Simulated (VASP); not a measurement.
# Si (Fd-3m) in VASP: a series of runs

The runs below take Si through single point, with PBEsol-based screened hybrid.

Program: VASP 6.6.1. These are calculated values, not measurements. Logs are shortened: lines on timing, memory, paths and dates and some standing lists are left out, and cuts for length are marked.

## Step 1: The cell of the first run

Symmetry: Fd-3m, No. 227, cubic system. The conventional cell has a = 5.480 Å, b = 5.480 Å, c = 5.480 Å, α = 90.00°, β = 90.00°, γ = 90.00°. Si (site symmetry -43m) has 4 Si at 2.37 Å within 3.1 Å.

## Step 2: Single point, PBEsol-based screened hybrid

POSCAR reads:

```
Si
1.0
    0.0000000000      2.7398772164      2.7398772164
    2.7398772164      0.0000000000      2.7398772164
    2.7398772164      2.7398772164      0.0000000000
Si
2
Direct
    0.5000000000      0.5000000000      0.5000000000
    0.7500000000      0.7500000000      0.7500000000
```

INCAR.step1 reads:

```
PREC     = Accurate       # precision mode
ENCUT    = 520            # plane-wave cutoff, eV
EDIFF    = 1E-5           # SCF threshold, eV
ISMEAR   = -1             # smearing method
SIGMA    = 0.05           # smearing width, eV
LREAL    = False          # projectors in reciprocal space
LASPH    = True           # aspherical terms in the spheres
NELM     = 60             # most SCF steps
ALGO     = Normal         # electronic algorithm
ISIF     = 2              # what is computed and relaxed
LWAVE    = True           # write WAVECAR
GGA      = PE             # functional
NBANDS   = 11             # bands
```

INCAR.step2 reads:

```
PREC     = Accurate       # precision mode
ENCUT    = 520            # plane-wave cutoff, eV
EDIFF    = 1E-6           # SCF threshold, eV
ISMEAR   = -1             # smearing method
SIGMA    = 0.05           # smearing width, eV
LREAL    = False          # projectors in reciprocal space
LASPH    = True           # aspherical terms in the spheres
NELM     = 60             # most SCF steps
ALGO     = Normal         # electronic algorithm
ISIF     = 2              # what is computed and relaxed
LWAVE    = False          # write WAVECAR
LCHARG   = True           # write CHGCAR
GGA      = PS             # functional
LHFCALC  = True           # exact exchange
AEXX     = 0.25           # exact-exchange fraction
HFSCREEN = 0.207          # screening, 1/A
PRECFOCK = Normal       
LELF     = True           # ELF
LVHAR    = True         
ISTART   = 1            
NBANDS   = 11             # bands
```

KPOINTS reads:

```
regular mesh
0
Gamma
  4 4 4
```

Potentials or basis: VASP PAW PBE potentials, release 64 (Si).

Command:

```bash
$ cat potpaw_PBE.64/Si/POTCAR > POTCAR
$ cp INCAR.step1 INCAR
$ mpirun -np 1 vasp_std > vasp.out
$ cp INCAR.step2 INCAR
$ mpirun -np 1 vasp_std > vasp.out
```

OUTCAR:

```text
PREC = Accurate
   ENCUT = 520
   EDIFF = 1E-6
   ISMEAR = -1
   LREAL = False
   LASPH = True
   NELM = 60
   ISIF = 2
   GGA = PS
   LHFCALC = True
   AEXX = 0.25
   HFSCREEN = 0.207
   PRECFOCK = Normal
   ISTART = 1

 ion  position               nearest neighbor table
   1  0.500  0.500  0.500-   2 2.37   2 2.37   2 2.37   2 2.37
   2  0.750  0.750  0.750-   1 2.37   1 2.37   1 2.37   1 2.37

  LATTYP: Found a face centered cubic cell.
 ALAT       =     5.4797544328

  Lattice vectors:

 A1 = (   0.0000000000,   2.7398772164,   2.7398772164)
 A2 = (   2.7398772164,   0.0000000000,   2.7398772164)
 A3 = (   2.7398772164,   2.7398772164,   0.0000000000)

Analysis of symmetry for initial positions (statically):
=====================================================================
 Subroutine PRICEL returns:
 Original cell was already a primitive cell.

 Routine SETGRP: Setting up the symmetry group for a
 face centered cubic supercell.

 Subroutine GETGRP returns: Found 48 space group operations
 (whereof 24 operations were pure point group operations)
 out of a pool of 48 trial point group operations.

The static configuration has the point symmetry T_d .
 The point group associated with its full space group is O_h .

Analysis of symmetry for dynamics (positions and initial velocities):
=====================================================================
 Subroutine PRICEL returns:
 Original cell was already a primitive cell.

 Routine SETGRP: Setting up the symmetry group for a
 face centered cubic supercell.

 Subroutine GETGRP returns: Found 48 space group operations
 (whereof 24 operations were pure point group operations)
 out of a pool of 48 trial point group operations.

The dynamic configuration has the point symmetry T_d .
 The point group associated with its full space group is O_h .

 Subroutine INISYM returns: Found 48 space group operations
 (whereof 24 operations are pure point group operations),
 and found     1 'primitive' translations

----------------------------------------------------------------------------------------

                                     Primitive cell

  volume of cell :      41.1361

  direct lattice vectors                    reciprocal lattice vectors
     0.000000000  2.739877216  2.739877216    -0.182489929  0.182489929  0.182489929
     2.739877216  0.000000000  2.739877216     0.182489929 -0.182489929  0.182489929
     2.739877216  2.739877216  0.000000000     0.182489929  0.182489929 -0.182489929

  length of vectors
     3.874771519  3.874771519  3.874771519     0.316081830  0.316081830  0.316081830

  position of ions in fractional coordinates (direct lattice)
     0.500000000  0.500000000  0.500000000
     0.750000000  0.750000000  0.750000000

  ion indices of the primitive-cell ions
   primitive index   ion index
                 1           1
                 2           2

----------------------------------------------------------------------------------------

 KPOINTS: regular mesh

Automatic generation of k-mesh.
 Grid dimensions read from file:
 generate k-points for:    4    4    4

 Generating k-lattice:

  Cartesian coordinates                     Fractional coordinates (reciprocal lattice)
    -0.045622482  0.045622482  0.045622482     0.250000000  0.000000000  0.000000000
     0.045622482 -0.045622482  0.045622482     0.000000000  0.250000000  0.000000000
     0.045622482  0.045622482 -0.045622482     0.000000000  0.000000000  0.250000000

  Length of vectors
     0.079020457  0.079020457  0.079020457

  Shift w.r.t. Gamma in fractional coordinates (k-lattice)
     0.000000000  0.000000000  0.000000000

 Subroutine IBZKPT returns following result:
 ===========================================

 Found      8 irreducible k-points:

 Following reciprocal coordinates:
            Coordinates               Weight
  0.000000  0.000000  0.000000      1.000000
  0.250000  0.000000  0.000000      8.000000
  0.500000  0.000000  0.000000      4.000000
  0.250000  0.250000  0.000000      6.000000
  0.500000  0.250000  0.000000     24.000000
 -0.250000  0.250000  0.000000     12.000000
  0.500000  0.500000  0.000000      3.000000
 -0.250000  0.500000  0.250000      6.000000
   k-points           NKPTS =      8   k-points in BZ     NKDIM =     64   number of bands    NBANDS=     11
   number of dos      NEDOS =    301   number of ions     NIONS =      2
   total plane-waves  NPLWV =  27000
   dimension x,y,z NGX =    30 NGY =   30 NGZ =   30
   dimension x,y,z NGXF=    60 NGYF=   60 NGZF=   60
   ions per type =               2
   NGX,Y,Z   is equivalent  to a cutoff of  12.87, 12.87, 12.87 a.u.
   NGXF,Y,Z  is equivalent  to a cutoff of  25.74, 25.74, 25.74 a.u.
 SYSTEM =  unknown system
   PREC   = accura    normal or accurate (medium, high low for compatibility)
   ISTART =      1    job   : 0-new  1-cont  2-samecut
   ICHARG =      0    charge: 1-file 2-atom 10-const
   ISPIN  =      1    spin polarized calculation?
   LNONCOLLINEAR =      F non collinear calculations
   LSORBIT =      F    spin-orbit coupling
   LASPH  =      T    aspherical Exc in radial PAW
   ENCUT  =  520.0 eV  38.22 Ry    6.18 a.u.   7.20  7.20  7.20*2*pi/ulx,y,z
   NELM   =     60;   NELMIN=  2; NELMDL=  0     # of ELM steps
   EDIFF  = 0.1E-05   stopping-criterion for ELM
   LREAL  =      F    real-space projection
   EDIFFG = 0.1E-04   stopping-criterion for IOM
   NSW    =      0    number of steps for IOM
   IBRION =     -1    ionic relax: 0-MD 1-quasi-New 2-CG
   NFREE  =      0    steps in history (QN), initial steepest desc. (CG)
   ISIF   =      2    stress and relaxation
   ISYM   =      3    0-nonsym 1-usesym 2-fastsym
   POTIM  = 0.5000    time-step for ionic-motion
   TEBEG  =    0.0;   TEEND  =   0.0 temperature during run
   PSTRESS=    0.0 pullay stress
   NELECT =       8.0000    total number of electrons
   NUPDOWN=      -1.0000    fix difference up-down
   EMIN   =  10.00;   EMAX   =-10.00  energy-range for DOS
   EFERMI =   0.00;   METHOD = LEGACY
   ISMEAR =    -1;   SIGMA  =   0.05  broadening in eV -4-tet -1-fermi 0-gaus
   EFERMI_NEDOS =   21; number of points for ismear=-14 and -15
   IALGO  =     38    algorithm
   IMIX   =      1    mixing-type and parameters
     AMIX     =   0.40;   BMIX     =  1.00
     AMIX_MAG =   1.60;   BMIX_MAG =  1.00
  volume/ion in A,a.u.               =      20.57       138.80
  Fermi-wavevector in a.u.,A,eV,Ry     =   0.948485  1.792376 12.240121  0.899623
  Thomas-Fermi vector in A             =   2.076678
   LORBIT       =      0    0 simple, 1 ext, 2 COOP (PROOUT), +10 PAW based schemes
   GGA     = PS    functional components
   LHFCALC =     T    Hartree Fock is set to
   PRECFOCK=normal    Normal, Fast or Accurate (Low or Medium for compatibility)
   ENCUT4O =  -1.0   cutoff for four orbital integrals eV
   NKREDX  =     1    reduce k-point grid by
   NKREDY  =     1    reduce k-point grid by
   NKREDZ  =     1    reduce k-point grid by
   AEXX    =    0.2500 exact exchange contribution
   HFSCREEN=    0.2070 screening length (either q_TF or 0.3 A-1)
   HFSCREENC=   0.2070 screening length for correlation (either q_TF or 0.3 A-1)
   ENCUTFOCK=  -1.0 apply spherical cutoff to Coloumb kernel
   IVDW    =     0    specifies the selected vdW correction
   LEPSILON=     F    determine dielectric tensor
   LRPA    =     F    only Hartree local field effects (RPA)
 non-spin polarized calculation
  energy-cutoff  :      520.00
  volume of cell :       41.14
 maximum number of plane-waves:      1124
 NGX is ok and might be reduce to    30
  NGX = 24; NGY = 24; NGZ = 24

 number of electron       8.0000001 magnetization

 Free energy of the ion-electron system (eV)
  ---------------------------------------------------
  ext. energy  EPLUGINS =         0.00000000
  ---------------------------------------------------
  free energy    TOTEN  =       -12.78903573 eV

  energy without entropy =      -12.78903528  energy(sigma->0) =      -12.78903551

 E-fermi :   5.8143     XC(G=0):  -7.8362

 val. band max:        5.1861903236   @ k =   0.0000   0.0000   0.0000
 cond. band min:       6.4771458744   @ k =   0.5000   0.5000   0.0000
 fundamental gap:      1.2909555508
 Fermi energy:         5.8143333652

 k-point     1 :       0.0000    0.0000    0.0000
  band No.  band energies     occupation
      1      -7.9036      2.00000
      2       5.1862      1.99999
      3       5.1862      1.99999
      4       5.1862      1.99999
      5       8.4888      0.00000
      6       8.4888      0.00000
      7       8.4888      0.00000
      8       9.1756      0.00000
      9      13.7214      0.00000
     10      13.9541      0.00000
     11      13.9541      0.00000

 k-point     2 :       0.2500    0.0000    0.0000
  band No.  band energies     occupation
      1      -7.0349      2.00000
      2       0.9548      2.00000
      3       4.3908      2.00000
      4       4.3908      2.00000
      5       7.8374      0.00000
      6       9.4779      0.00000
      7       9.4779      0.00000
      8      12.9074      0.00000
      9      13.3462      0.00000
     10      13.3462      0.00000
     11      14.8819      0.00000

 k-point     3 :       0.5000    0.0000    0.0000
  band No.  band energies     occupation
      1      -5.3725      2.00000
      2      -2.3980      2.00000
      3       3.9001      2.00000
      4       3.9001      2.00000
      5       7.3092      0.00000
      6       9.3108      0.00000
      7       9.3108      0.00000
      8      13.6363      0.00000
      9      16.9056      0.00000
     10      16.9056      0.00000
     11      17.4124      0.00000
[... 43 lines left out ...]
 k-point     7 :       0.5000    0.5000    0.0000
  band No.  band energies     occupation
      1      -3.3766      2.00000
      2      -3.3766      2.00000
      3       2.1199      2.00000
      4       2.1199      2.00000
      5       6.4771      0.00000
      6       6.4771      0.00000
      7      16.4105      0.00000
      8      16.4105      0.00000
      9      17.3205      0.00000
     10      17.3205      0.00000
     11      18.9194      0.00000

 k-point     8 :      -0.2500    0.5000    0.2500
  band No.  band energies     occupation
      1      -3.2040      2.00000
      2      -3.2040      2.00000
      3       1.1015      2.00000
      4       1.1015      2.00000
      5      10.1818      0.00000
      6      10.1818      0.00000
      7      11.0359      0.00000
      8      11.0359      0.00000
      9      16.9014      0.00000
     10      16.9014      0.00000
     11      19.3459      0.00000

------------------------ aborting loop because EDIFF is reached ----------------------------------------

  FORCE on cell =-STRESS in cart. coord.  units (eV):
  Direction    XX          YY          ZZ          XY          YZ          ZX
  --------------------------------------------------------------------------------------
  -------------------------------------------------------------------------------------
  Total       -0.7518127     -0.7518127     -0.7518127     -0.0000000      0.0000000     -0.0000000
  in kB      -29.2817437    -29.2817437    -29.2817437     -0.0000000      0.0000000     -0.0000000
  external PRESSURE =     -29.2817437 kB  Pullay stress =       0.0000000 kB

 VOLUME and BASIS-vectors are now :
 -----------------------------------------------------------------------------
  energy-cutoff  :      520.00
  volume of cell :       41.14
      direct lattice vectors                 reciprocal lattice vectors
     0.000000000  2.739877216  2.739877216    -0.182489929  0.182489929  0.182489929
     2.739877216  0.000000000  2.739877216     0.182489929 -0.182489929  0.182489929
     2.739877216  2.739877216  0.000000000     0.182489929  0.182489929 -0.182489929

 POSITION                                       TOTAL-FORCE (eV/Angst)
 -----------------------------------------------------------------------------------
      2.73988      2.73988      2.73988         0.000000     -0.000000      0.000000
      4.10982      4.10982      4.10982        -0.000000      0.000000     -0.000000
 -----------------------------------------------------------------------------------
    total drift:                                0.000000      0.000000      0.000000

  FREE ENERGIE OF THE ION-ELECTRON SYSTEM (eV)
  ---------------------------------------------------
  free  energy   TOTEN  =       -12.7890357343 eV

  energy  without entropy=      -12.7890352779  energy(sigma->0) =      -12.78903551
```

Run time: 2.1 min. Hardware: 1 thread of Intel Xeon 6975P-C (Granite Rapids), shared host; peak memory 0.26 GiB.

Results:

* Free energy: -12.7890 eV
* Pressure: -2.9 GPa
* Band gap on the k mesh: 1.29 eV, indirect (least direct gap 3.30 eV)

Levels at points of the mesh, in eV from the valence-band top:
| k point | band 2 | band 3 | band 4 | band 5 | band 6 | band 7 |
| --- | --- | --- | --- | --- | --- | --- |
| (0.00, 0.00, 0.00) | 0.00 | 0.00 | 0.00 | 3.30 | 3.30 | 3.30 |
| (0.50, 0.00, 0.00) | -7.58 | -1.29 | -1.29 | 2.12 | 4.12 | 4.12 |
| (0.50, 0.50, 0.00) | -8.56 | -3.07 | -3.07 | 1.29 | 1.29 | 11.22 |

Caveat: the k points lie up to 0.50 Å⁻¹ apart; the PAW data sets were made with another functional, which shifts forces and pressure a little.

## Step 3: Single point, PBEsol-based screened hybrid

This run uses another cell than the first one, of 20.97 Å³/atom, 1.020 times its volume.

POSCAR reads:

```
Si
1.0
    0.0000000000      2.7576691254      2.7576691254
    2.7576691254      0.0000000000      2.7576691254
    2.7576691254      2.7576691254      0.0000000000
Si
2
Direct
    0.5000000000      0.5000000000      0.5000000000
    0.7500000000      0.7500000000      0.7500000000
```

INCAR.step1 reads:

```
SYSTEM = Si
ALGO = Normal ; EDIFF = 1E-5
ENCUT = 520 ; GGA = PE
ISIF = 2 ; ISMEAR = -1
LASPH = .TRUE. ; LREAL = .FALSE.
LWAVE = .TRUE. ; NBANDS = 11
NELM = 60 ; PREC = Accurate
SIGMA = 0.05
```

INCAR.step2 reads:

```
SYSTEM = Si
AEXX = 0.25 ; ALGO = Normal
EDIFF = 1E-6 ; ENCUT = 520
GGA = PS ; HFSCREEN = 0.207
ISIF = 2 ; ISMEAR = -1
ISTART = 1 ; LASPH = .TRUE.
LCHARG = .TRUE. ; LELF = .TRUE.
LHFCALC = .TRUE. ; LREAL = .FALSE.
LVHAR = .TRUE. ; LWAVE = .FALSE.
NBANDS = 11 ; NELM = 60
PREC = Accurate ; PRECFOCK = Normal
SIGMA = 0.05
```

KPOINTS reads:

```
k-points
0
G
  4 4 4
  0 0 0
```

Potentials or basis: VASP PAW PBE potentials, release 64 (Si).

Command:

```bash
$ cat potpaw_PBE.64/Si/POTCAR > POTCAR
$ cp INCAR.step1 INCAR
$ mpirun -np 1 vasp_std > vasp.out
$ cp INCAR.step2 INCAR
$ mpirun -np 1 vasp_std > vasp.out
```

Wall time 2 min (1 thread of Intel Xeon 6975P-C (Granite Rapids), shared host); peak memory 0.26 GiB.

It converged, with:

```
Free energy            : -12.7701 eV
Pressure               : -4.6 GPa
Band gap on the k mesh : 1.32 eV, indirect (least direct gap 3.29 eV)
```

Levels at points of the mesh, in eV from the valence-band top:
| k point | band 1 | band 2 | band 3 | band 4 | band 5 | band 6 | band 7 | band 8 | band 9 |
| --- | --- | --- | --- | --- | --- | --- | --- | --- | --- |
| (0.00, 0.00, 0.00) | -12.95 | 0.00 | 0.00 | 0.00 | 3.29 | 3.29 | 3.29 | 3.75 | 8.45 |
| (0.50, 0.00, 0.00) | -10.47 | -7.49 | -1.27 | -1.27 | 2.05 | 4.13 | 4.13 | 8.42 | 11.66 |
| (0.50, 0.50, 0.00) | -8.50 | -8.50 | -3.01 | -3.01 | 1.32 | 1.32 | 11.05 | 11.05 | 12.06 |

Caveat: the k points lie up to 0.49 Å⁻¹ apart; the PAW data sets were made with another functional, which shifts forces and pressure a little.
